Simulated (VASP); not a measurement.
## Cu3Au (Auricupride): input slips in a relaxation and what they do

Some relaxations of Cu3Au (Auricupride) get a fault in the input on purpose. Which of them show, and how? The starting structure is a measured crystal structure from the Crystallography Open Database. The first relaxation on each setting starts from this cell expanded by 3 % in volume.

Method: Kohn-Sham DFT with plane waves and PAW; PBEsol, in VASP 6.6.1.

### 1. Set-up

It takes space group Pm-3m (No. 221, cubic). The conventional cell has a = 3.740 Å, b = 3.740 Å, c = 3.740 Å, α = 90.00°, β = 90.00°, γ = 90.00°. Au has 12 Cu at 2.64 Å nearest. Cu has 8 Cu at 2.64 Å and 4 Au at 2.64 Å nearest. Farther neighbours are not listed.

Structure file:

```xyz
4
Lattice="3.7400 0.0000 0.0000 0.0000 3.7400 0.0000 0.0000 0.0000 3.7400" Properties=species:S:1:pos:R:3 pbc="T T T"
Au    0.0000    0.0000    0.0000
Cu    1.8700    1.8700    0.0000
Cu    1.8700    0.0000    1.8700
Cu    0.0000    1.8700    1.8700
```

### 2. Reference relaxation

This run starts from the cell of an earlier relaxation, which isn't shown; the restart sets up the plane waves anew.

File INCAR:

```
SYSTEM = Cu3Au
PREC = Accurate
ENCUT = 450
EDIFF = 1E-06
NELM = 100
ISMEAR = 1
SIGMA = 0.15
LREAL = .FALSE.
ALGO = Normal
GGA = PS
NBANDS = 28
LASPH = .TRUE.
LORBIT = 11
LWAVE = .FALSE.
LCHARG = .FALSE.
KPAR = 8
IBRION = 2
NSW = 50
ISIF = 3
EDIFFG = -0.006
```

File POSCAR:

```
Cu3Au
1.0
    3.7120171712      0.0000000000      0.0000000000
    0.0000000000      3.7120171712      0.0000000000
    0.0000000000      0.0000000000      3.7120171712
Au Cu
1 3
Direct
    0.0000000000      0.0000000000      0.0000000000
    0.5000000000      0.5000000000      0.0000000000
    0.5000000000      0.0000000000      0.5000000000
    0.0000000000      0.5000000000      0.5000000000
```

File KPOINTS:

```
Automatic mesh
0
Gamma
10 10 10
0 0 0
```

PAW data sets: Au and Cu (PBE family, release 64).

The run is started by

```
$ mpirun -np 8 vasp_std
```

Log:

```text
[banner, memory and clock lines left out]
running    8 mpi-ranks, on    1 nodes
 distrk:  each k-point on    1 cores,    8 groups
 distr:  one band on    1 cores,    1 groups

 POSCAR found type information on POSCAR AuCu
 POSCAR found :  2 types and       4 ions
|                                                                             |
|           W    W    AA    RRRRR   N    N  II  N    N   GGGG   !!!           |
|           W    W   A  A   R    R  NN   N  II  NN   N  G    G  !!!           |
|           W    W  A    A  R    R  N N  N  II  N N  N  G       !!!           |
|           W WW W  AAAAAA  RRRRR   N  N N  II  N  N N  G  GGG   !            |
|           WW  WW  A    A  R   R   N   NN  II  N   NN  G    G                |
|           W    W  A    A  R    R  N    N  II  N    N   GGGG   !!!           |
|                                                                             |
|     For optimal performance we recommend to set                             |
|       NCORE = 2 up to number-of-cores-per-socket                            |
|     NCORE specifies how many cores store one orbital (NPAR=cpu/NCORE).      |
|     This setting can greatly improve the performance of VASP for DFT.       |
|     The default, NCORE=1 might be grossly inefficient on modern             |
|     multi-core architectures or massively parallel machines. Do your        |
|     Unfortunately you need to use the default for GW and RPA                |
|     calculations (for HF NCORE is supported but not extensively tested      |
|     yet).                                                                   |
|                                                                             |

|                                                                             |
|               ----> ADVICE to this user running VASP <----                  |
|                                                                             |
|     You enforced a specific xc type in the INCAR file but a different       |
|     [... a line on the potential file left out ...]
|     I HOPE YOU KNOW WHAT YOU ARE DOING!                                     |
|                                                                             |

 LDA part: xc-table for (Slater+PW92), standard interpolation
 POSCAR, INCAR and KPOINTS ok, starting setup
 FFT: planning ... GRIDC
 FFT: planning ... GRID_SOFT
 FFT: planning ... GRID
 WAVECAR not read
 entering main loop
       N       E                     dE             d eps       ncg     rms          rms(c)
DAV:   1     0.342592870122E+03    0.34259E+03   -0.18606E+04  3280   0.228E+03
DAV:   2     0.105658244324E+02   -0.33203E+03   -0.31757E+03  3172   0.407E+02
DAV:   3    -0.195385404963E+02   -0.30104E+02   -0.28445E+02  3420   0.161E+02
DAV:   4    -0.203079736688E+02   -0.76943E+00   -0.76636E+00  4184   0.309E+01
DAV:   5    -0.203184176347E+02   -0.10444E-01   -0.10443E-01  4544   0.283E+00    0.175E+01
DAV:   6    -0.184566096120E+02    0.18618E+01   -0.27894E+01  3540   0.122E+02    0.802E+00
DAV:   7    -0.170929165360E+02    0.13637E+01   -0.75787E+00  3672   0.902E+01    0.512E+00
DAV:   8    -0.170714208034E+02    0.21496E-01   -0.48610E-01  4616   0.827E+00    0.344E+00
DAV:   9    -0.170757234250E+02   -0.43026E-02   -0.26046E-01  4892   0.123E+01    0.236E+00
DAV:  10    -0.170405563554E+02    0.35167E-01   -0.12944E-01  4868   0.945E+00    0.162E-01
DAV:  11    -0.170414079786E+02   -0.85162E-03   -0.11986E-02  4552   0.121E+00    0.189E-01
DAV:  12    -0.170413358918E+02    0.72087E-04   -0.18903E-04  3836   0.153E-01    0.102E-01
DAV:  13    -0.170412958932E+02    0.39999E-04   -0.13528E-04  4860   0.147E-01    0.863E-03
DAV:  14    -0.170412962183E+02   -0.32507E-06   -0.16572E-05  3728   0.501E-02    0.867E-03
DAV:  15    -0.170412962026E+02    0.15638E-07   -0.23237E-07  1824   0.702E-03
   1 F= -.17041296E+02 E0= -.17040045E+02  d E =-.170413E+02
 curvature:   0.00 expect dE= 0.000E+00 dE for cont linesearch  0.000E+00
 trial: gam= 0.00000 g(F)=  0.000E+00 g(S)=  0.151E-04 ort = 0.000E+00 (trialstep = 0.100E+01)
 search vector abs. value=  0.151E-04
 reached required accuracy - stopping structural energy minimisation
```

It took 5.8 s on 8 MPI ranks of Intel Xeon 6975P-C (Granite Rapids), shared host; peak memory 1.6 GiB; 42 s of CPU time.

Lines that name or quote the potential files are left out of all logs, and their timing lines are given in words.

From OUTCAR (step 2):

```text
ion  position               nearest neighbor table
   1  0.000  0.000  0.000-   2 2.62   3 2.62   4 2.62   3 2.62   4 2.62   2 2.62   4 2.62   4 2.62
                             2 2.62   3 2.62   3 2.62   2 2.62
   2  0.500  0.500  0.000-   1 2.62   3 2.62   4 2.62   3 2.62   4 2.62   1 2.62   3 2.62   3 2.62
                             1 2.62   4 2.62   4 2.62   1 2.62
   3  0.500  0.000  0.500-   1 2.62   2 2.62   4 2.62   1 2.62   2 2.62   2 2.62   4 2.62   2 2.62
                             1 2.62   4 2.62   1 2.62   4 2.62
   4  0.000  0.500  0.500-   1 2.62   2 2.62   3 2.62   1 2.62   2 2.62   1 2.62   3 2.62   1 2.62
                             2 2.62   3 2.62   2 2.62   3 2.62

  LATTYP: Found a simple cubic cell.
 ALAT       =     3.7120171712

 Subroutine GETGRP returns: Found 48 space group operations
 (whereof 48 operations were pure point group operations)

The static configuration has the point symmetry O_h .

 Found     56 irreducible k-points:

   k-points           NKPTS =     56   k-points in BZ     NKDIM =     56   number of bands    NBANDS=     28

   dimension x,y,z NGX =    28 NGY =   28 NGZ =   28
   dimension x,y,z NGXF=    56 NGYF=   56 NGZF=   56

   ENCUT  =  450.0 eV  33.07 Ry    5.75 a.u.   6.42  6.42  6.42*2*pi/ulx,y,z

   NELECT =      44.0000    total number of electrons

 k-points in reciprocal lattice and weights: Automatic mesh
   0.00000000  0.00000000  0.00000000       0.001
   0.10000000  0.00000000  0.00000000       0.006
   0.20000000  0.00000000  0.00000000       0.006
   0.30000000  0.00000000  0.00000000       0.006
   0.40000000  0.00000000  0.00000000       0.006
   0.50000000  0.00000000  0.00000000       0.003
   0.10000000  0.10000000  0.00000000       0.012
   0.20000000  0.10000000  0.00000000       0.024
   0.30000000  0.10000000  0.00000000       0.024
[...]
0.50000000  0.50000000  0.40000000       0.006
   0.50000000  0.50000000  0.50000000       0.001

 average (electrostatic) potential at core
       1 -65.5442       2 -62.4368       3 -62.4368       4 -62.4368

 E-fermi :   8.4543

 k-point     1 :       0.0000    0.0000    0.0000
  band No.  band energies     occupation
    ...
     17       6.9274      2.00000
     18       6.9274      2.00000
     19       7.0907      2.00000
     20       7.0907      2.00000
     21       7.0907      2.00000
     22       9.6660     -0.00000
     23       9.6660     -0.00000
     24       9.6660     -0.00000
     25      14.6316      0.00000
     26      16.2495      0.00000
    ...

 k-point     2 :       0.1000    0.0000    0.0000
  band No.  band energies     occupation
    ...
     17       6.8014      2.00000
     18       6.9276      2.00000
     19       6.9467      2.00000
     20       6.9467      2.00000
     21       7.0904      2.00000
     22       8.9823     -0.00001
     23      10.0585     -0.00000
     24      10.0585     -0.00000
     25      14.9407      0.00000
     26      16.2021      0.00000
    ...

 k-point     3 :       0.2000    0.0000    0.0000
  band No.  band energies     occupation
    ...
     18       6.7656      2.00000
     19       6.7656      2.00000
     20       6.9278      2.00000
     21       7.0898      2.00000
     22       7.6342      2.00000
     23      10.9576     -0.00000
     24      10.9576     -0.00000
     25      15.2543      0.00000
     26      16.0699      0.00000
     27      18.4994      0.00000
    ...

  Total       -0.0204303     -0.0204303     -0.0204303      0.0000000      0.0000000      0.0000000
  in kB       -0.6399635     -0.6399635     -0.6399635      0.0000000      0.0000000      0.0000000
  external PRESSURE =      -0.6399635 kB  Pullay stress =       0.0000000 kB

  energy-cutoff  :      450.00
  volume of cell :       51.15
      direct lattice vectors                 reciprocal lattice vectors
     3.712017171  0.000000000  0.000000000     0.269395306  0.000000000  0.000000000
     0.000000000  3.712017171  0.000000000     0.000000000  0.269395306  0.000000000
     0.000000000  0.000000000  3.712017171     0.000000000  0.000000000  0.269395306

 POSITION                                       TOTAL-FORCE (eV/Angst)
 -----------------------------------------------------------------------------------
      0.00000      0.00000      0.00000         0.000000      0.000000      0.000000
      1.85601      1.85601      0.00000         0.000000      0.000000      0.000000
      1.85601      0.00000      1.85601         0.000000      0.000000      0.000000
      0.00000      1.85601      1.85601         0.000000      0.000000      0.000000
 -----------------------------------------------------------------------------------
    total drift:                                0.000000      0.000000      0.000000

  FREE ENERGIE OF THE ION-ELECTRON SYSTEM (eV)
  ---------------------------------------------------
  free  energy   TOTEN  =       -17.0412962026 eV

  energy  without entropy=      -17.0375438539  energy(sigma->0) =      -17.04004542

 reached required accuracy - stopping structural energy minimisation

 total charge
# of ion       s       p       d       tot
------------------------------------------
    1        0.656   0.506   8.656   9.817
    2        0.424   0.374   9.195   9.993
    3        0.424   0.374   9.195   9.993
    4        0.424   0.374   9.195   9.993
--------------------------------------------------
tot          1.928   1.628  36.240  39.797

[... 3 further parts left out ...]
```

CONTCAR:

```
Cu3Au
   1.00000000000000
     3.7120171711999999    0.0000000000000000    0.0000000000000000
     0.0000000000000000    3.7120171711999999    0.0000000000000000
     0.0000000000000000    0.0000000000000000    3.7120171711999999
  Au              Cu
     1     3
Direct
     0.0000000000000000    0.0000000000000000    0.0000000000000000
     0.5000000000000000    0.5000000000000000    0.0000000000000000
     0.5000000000000000    0.0000000000000000    0.5000000000000000
     0.0000000000000000    0.5000000000000000    0.5000000000000000
```

The PAW data sets were made with PBE, which is usual practice but a small mismatch for other functionals. The run keeps the 48 symmetry operations of its start, so it cannot find a distortion of lower symmetry.

The reference relaxation ends at 12.787 Å³ an atom.

### 3. Relaxation with low precision and a small cutoff

A slip made on purpose: low precision and a small cutoff. Against step 2 the input has PREC = Low and ENCUT = 240 (also changed: NELM).

INCAR, as its differences from that of step 2:

```diff
@@ -1,6 +1,6 @@
 SYSTEM = Cu3Au
-PREC = Accurate
-ENCUT = 450
+PREC = Low
+ENCUT = 240
 EDIFF = 1E-06
-NELM = 100
+NELM = 60
 ISMEAR = 1
```

File POSCAR:

```
Cu3Au
1.0
    3.7770321113      0.0000000000      0.0000000000
    0.0000000000      3.7770321113      0.0000000000
    0.0000000000      0.0000000000      3.7770321113
Au Cu
1 3
Direct
    0.0000000000      0.0000000000      0.0000000000
    0.5000000000      0.5000000000      0.0000000000
    0.5000000000      0.0000000000      0.5000000000
    0.0000000000      0.5000000000      0.5000000000
```

KPOINTS is that of step 2.

The run is started by

```
$ mpirun -np 8 vasp_std
```

Log:

```text
[banner, memory and clock lines left out]
running    8 mpi-ranks, on    1 nodes
[...]
[... a notice as in an earlier step ...]

 [... a notice as in an earlier step ...]

 LDA part: xc-table for (Slater+PW92), standard interpolation
 POSCAR, INCAR and KPOINTS ok, starting setup
[...]
entering main loop
       N       E                     dE             d eps       ncg     rms          rms(c)
DAV:   1     0.256924893492E+03    0.25692E+03   -0.12450E+04  3216   0.123E+03
DAV:   2    -0.408022741884E+01   -0.26101E+03   -0.24951E+03  3196   0.307E+02
DAV:   3    -0.197165371186E+02   -0.15636E+02   -0.15092E+02  3444   0.996E+01
DAV:   4    -0.199745686794E+02   -0.25803E+00   -0.25764E+00  3528   0.135E+01
[...]
DAV:  12    -0.164636932315E+02    0.46876E-04   -0.21602E-04  3660   0.143E-01    0.449E-02
DAV:  13    -0.164636761603E+02    0.17071E-04   -0.67757E-05  3848   0.779E-02    0.107E-02
DAV:  14    -0.164636753646E+02    0.79565E-06   -0.19503E-06  2408   0.112E-02
   1 F= -.16463675E+02 E0= -.16462321E+02  d E =-.164637E+02
[... from here on, the cycles between the ionic steps are left out ...]
   2 F= 0.22444387E+00 E0= 0.22455134E+00  d E =0.166881E+02
   3 F= -.17498292E+02 E0= -.17497663E+02  d E =-.103462E+01
   4 F= -.17504285E+02 E0= -.17503720E+02  d E =-.104061E+01
   5 F= -.17505108E+02 E0= -.17504574E+02  d E =-.104143E+01
   6 F= -.17504788E+02 E0= -.17504278E+02  d E =-.104111E+01
   7 F= -.17503608E+02 E0= -.17503031E+02  d E =0.117999E-02
   8 F= -.17505113E+02 E0= -.17504582E+02  d E =-.325360E-03
[...]
reached required accuracy - stopping structural energy minimisation
```

Elapsed: 8.6 s, on 8 MPI ranks; peak memory 0.98 GiB.

OUTCAR, selected parts (step 3):

```text
  Total        0.0195359      0.0195359      0.0195359     -0.0000000     -0.0000000      0.0000000
  in kB        0.6640577      0.6640577      0.6640577     -0.0000000     -0.0000000      0.0000000
  external PRESSURE =       0.6640577 kB  Pullay stress =       0.0000000 kB

 POSITION                                       TOTAL-FORCE (eV/Angst)
 -----------------------------------------------------------------------------------
      0.00000      0.00000     -0.00000        -0.000000     -0.000000      0.000000
      1.80613      1.80613     -0.00000         0.000000     -0.000000      0.000000
      1.80613      3.61226      1.80613         0.000000      0.000000      0.000000
      0.00000      1.80613      1.80613        -0.000000      0.000000      0.000000
 -----------------------------------------------------------------------------------
    total drift:                                0.000000      0.000000      0.000000

  FREE ENERGIE OF THE ION-ELECTRON SYSTEM (eV)
  ---------------------------------------------------
  free  energy   TOTEN  =       -17.5051132805 eV

  energy  without entropy=      -17.5035203913  energy(sigma->0) =      -17.50458232

[... 2 parts as in an earlier step ...]

[... 2 further parts left out ...]
[key lines of the parts left out:]
E-fermi :   9.6805
```

With low precision and a small cutoff the cell ends at 11.784 Å³ an atom, -7.85 % from the reference.

### 4. Relaxation with too few electronic steps

A slip made on purpose: too few electronic steps. Against step 2 the input has NELM = 4 (also changed: NSW).

INCAR, as its differences from that of step 3:

```diff
@@ -1,6 +1,6 @@
 SYSTEM = Cu3Au
-PREC = Low
-ENCUT = 240
+PREC = Accurate
+ENCUT = 450
 EDIFF = 1E-06
-NELM = 60
+NELM = 4
 ISMEAR = 1
@@ -17,3 +17,3 @@
 IBRION = 2
-NSW = 50
+NSW = 30
 ISIF = 3
```

POSCAR is that of step 3.

KPOINTS is that of step 3.

The run is started by

```
$ mpirun -np 8 vasp_std
```

Log:

```text
[... set-up lines as in an earlier step ...]
 entering main loop
       N       E                     dE             d eps       ncg     rms          rms(c)
DAV:   1     0.338594743245E+03    0.33859E+03   -0.18523E+04  3312   0.226E+03
DAV:   2     0.109744917094E+02   -0.32762E+03   -0.31390E+03  3164   0.400E+02
DAV:   3    -0.193896132710E+02   -0.30364E+02   -0.28860E+02  3572   0.159E+02
DAV:   4    -0.201900046246E+02   -0.80039E+00   -0.79774E+00  4152   0.304E+01
 -----------------------------------------------------------------------------
|                                                                             |
|           W    W    AA    RRRRR   N    N  II  N    N   GGGG   !!!           |
|           W    W   A  A   R    R  NN   N  II  NN   N  G    G  !!!           |
|           W    W  A    A  R    R  N N  N  II  N N  N  G       !!!           |
|           W WW W  AAAAAA  RRRRR   N  N N  II  N  N N  G  GGG   !            |
|           WW  WW  A    A  R   R   N   NN  II  N   NN  G    G                |
|           W    W  A    A  R    R  N    N  II  N    N   GGGG   !!!           |
[...]
|     E        R    R   R    R   O     O  R    R      ###     ###     ###     |
|     EEEEEEE  R     R  R     R  OOOOOOO  R     R     ###     ###     ###     |
|                                                                             |
|     Orbital orthonormalization failed in the inversion of matrix            |
|     LAPACK: Routine ZPOTRF failed! kpoint: 1 spin: 1                        |
|                                                                             |
|     Possible solutions for this issue are:                                  |
|     - Please check whether the atoms are too close to each other.           |
|     - Decreasing POTIM might help during relaxations or MDs.                |
|     - Deleting CHGCAR or WAVECAR if incompatible with the structure.        |
|     - Try calculating without symmetrizing (ISYM = 0 or ISYM = -1).         |
|     - As last resort: using a different PAW for some of the atoms.          |
|                                                                             |
|       ---->  I REFUSE TO CONTINUE WITH THIS SICK JOB ... BYE!!! <----       |
|                                                                             |
 -----------------------------------------------------------------------------

1
1
1
1
1
1
1
1
```

Elapsed: 8.8 s, on 8 MPI ranks.

VASP stopped with this message: “Orbital orthonormalization failed in the inversion of matrix LAPACK: Routine ZPOTRF failed! kpoint: 1 spin: 1”.

(Continued in part 2 of 2.)

[Lines on the potential files, build, host, timing and source positions are cut from VASP's logs without a mark.]

[Logs are printed without paths, hosts, clocks, repeated set-up lines and the standing remarks that a program may print on its own settings, such as how far it seeks lower states.]

[Hosts, paths, dates, database ids (printed as entryN), source tags and the programs' standing remarks are cut or masked in the printed files.]
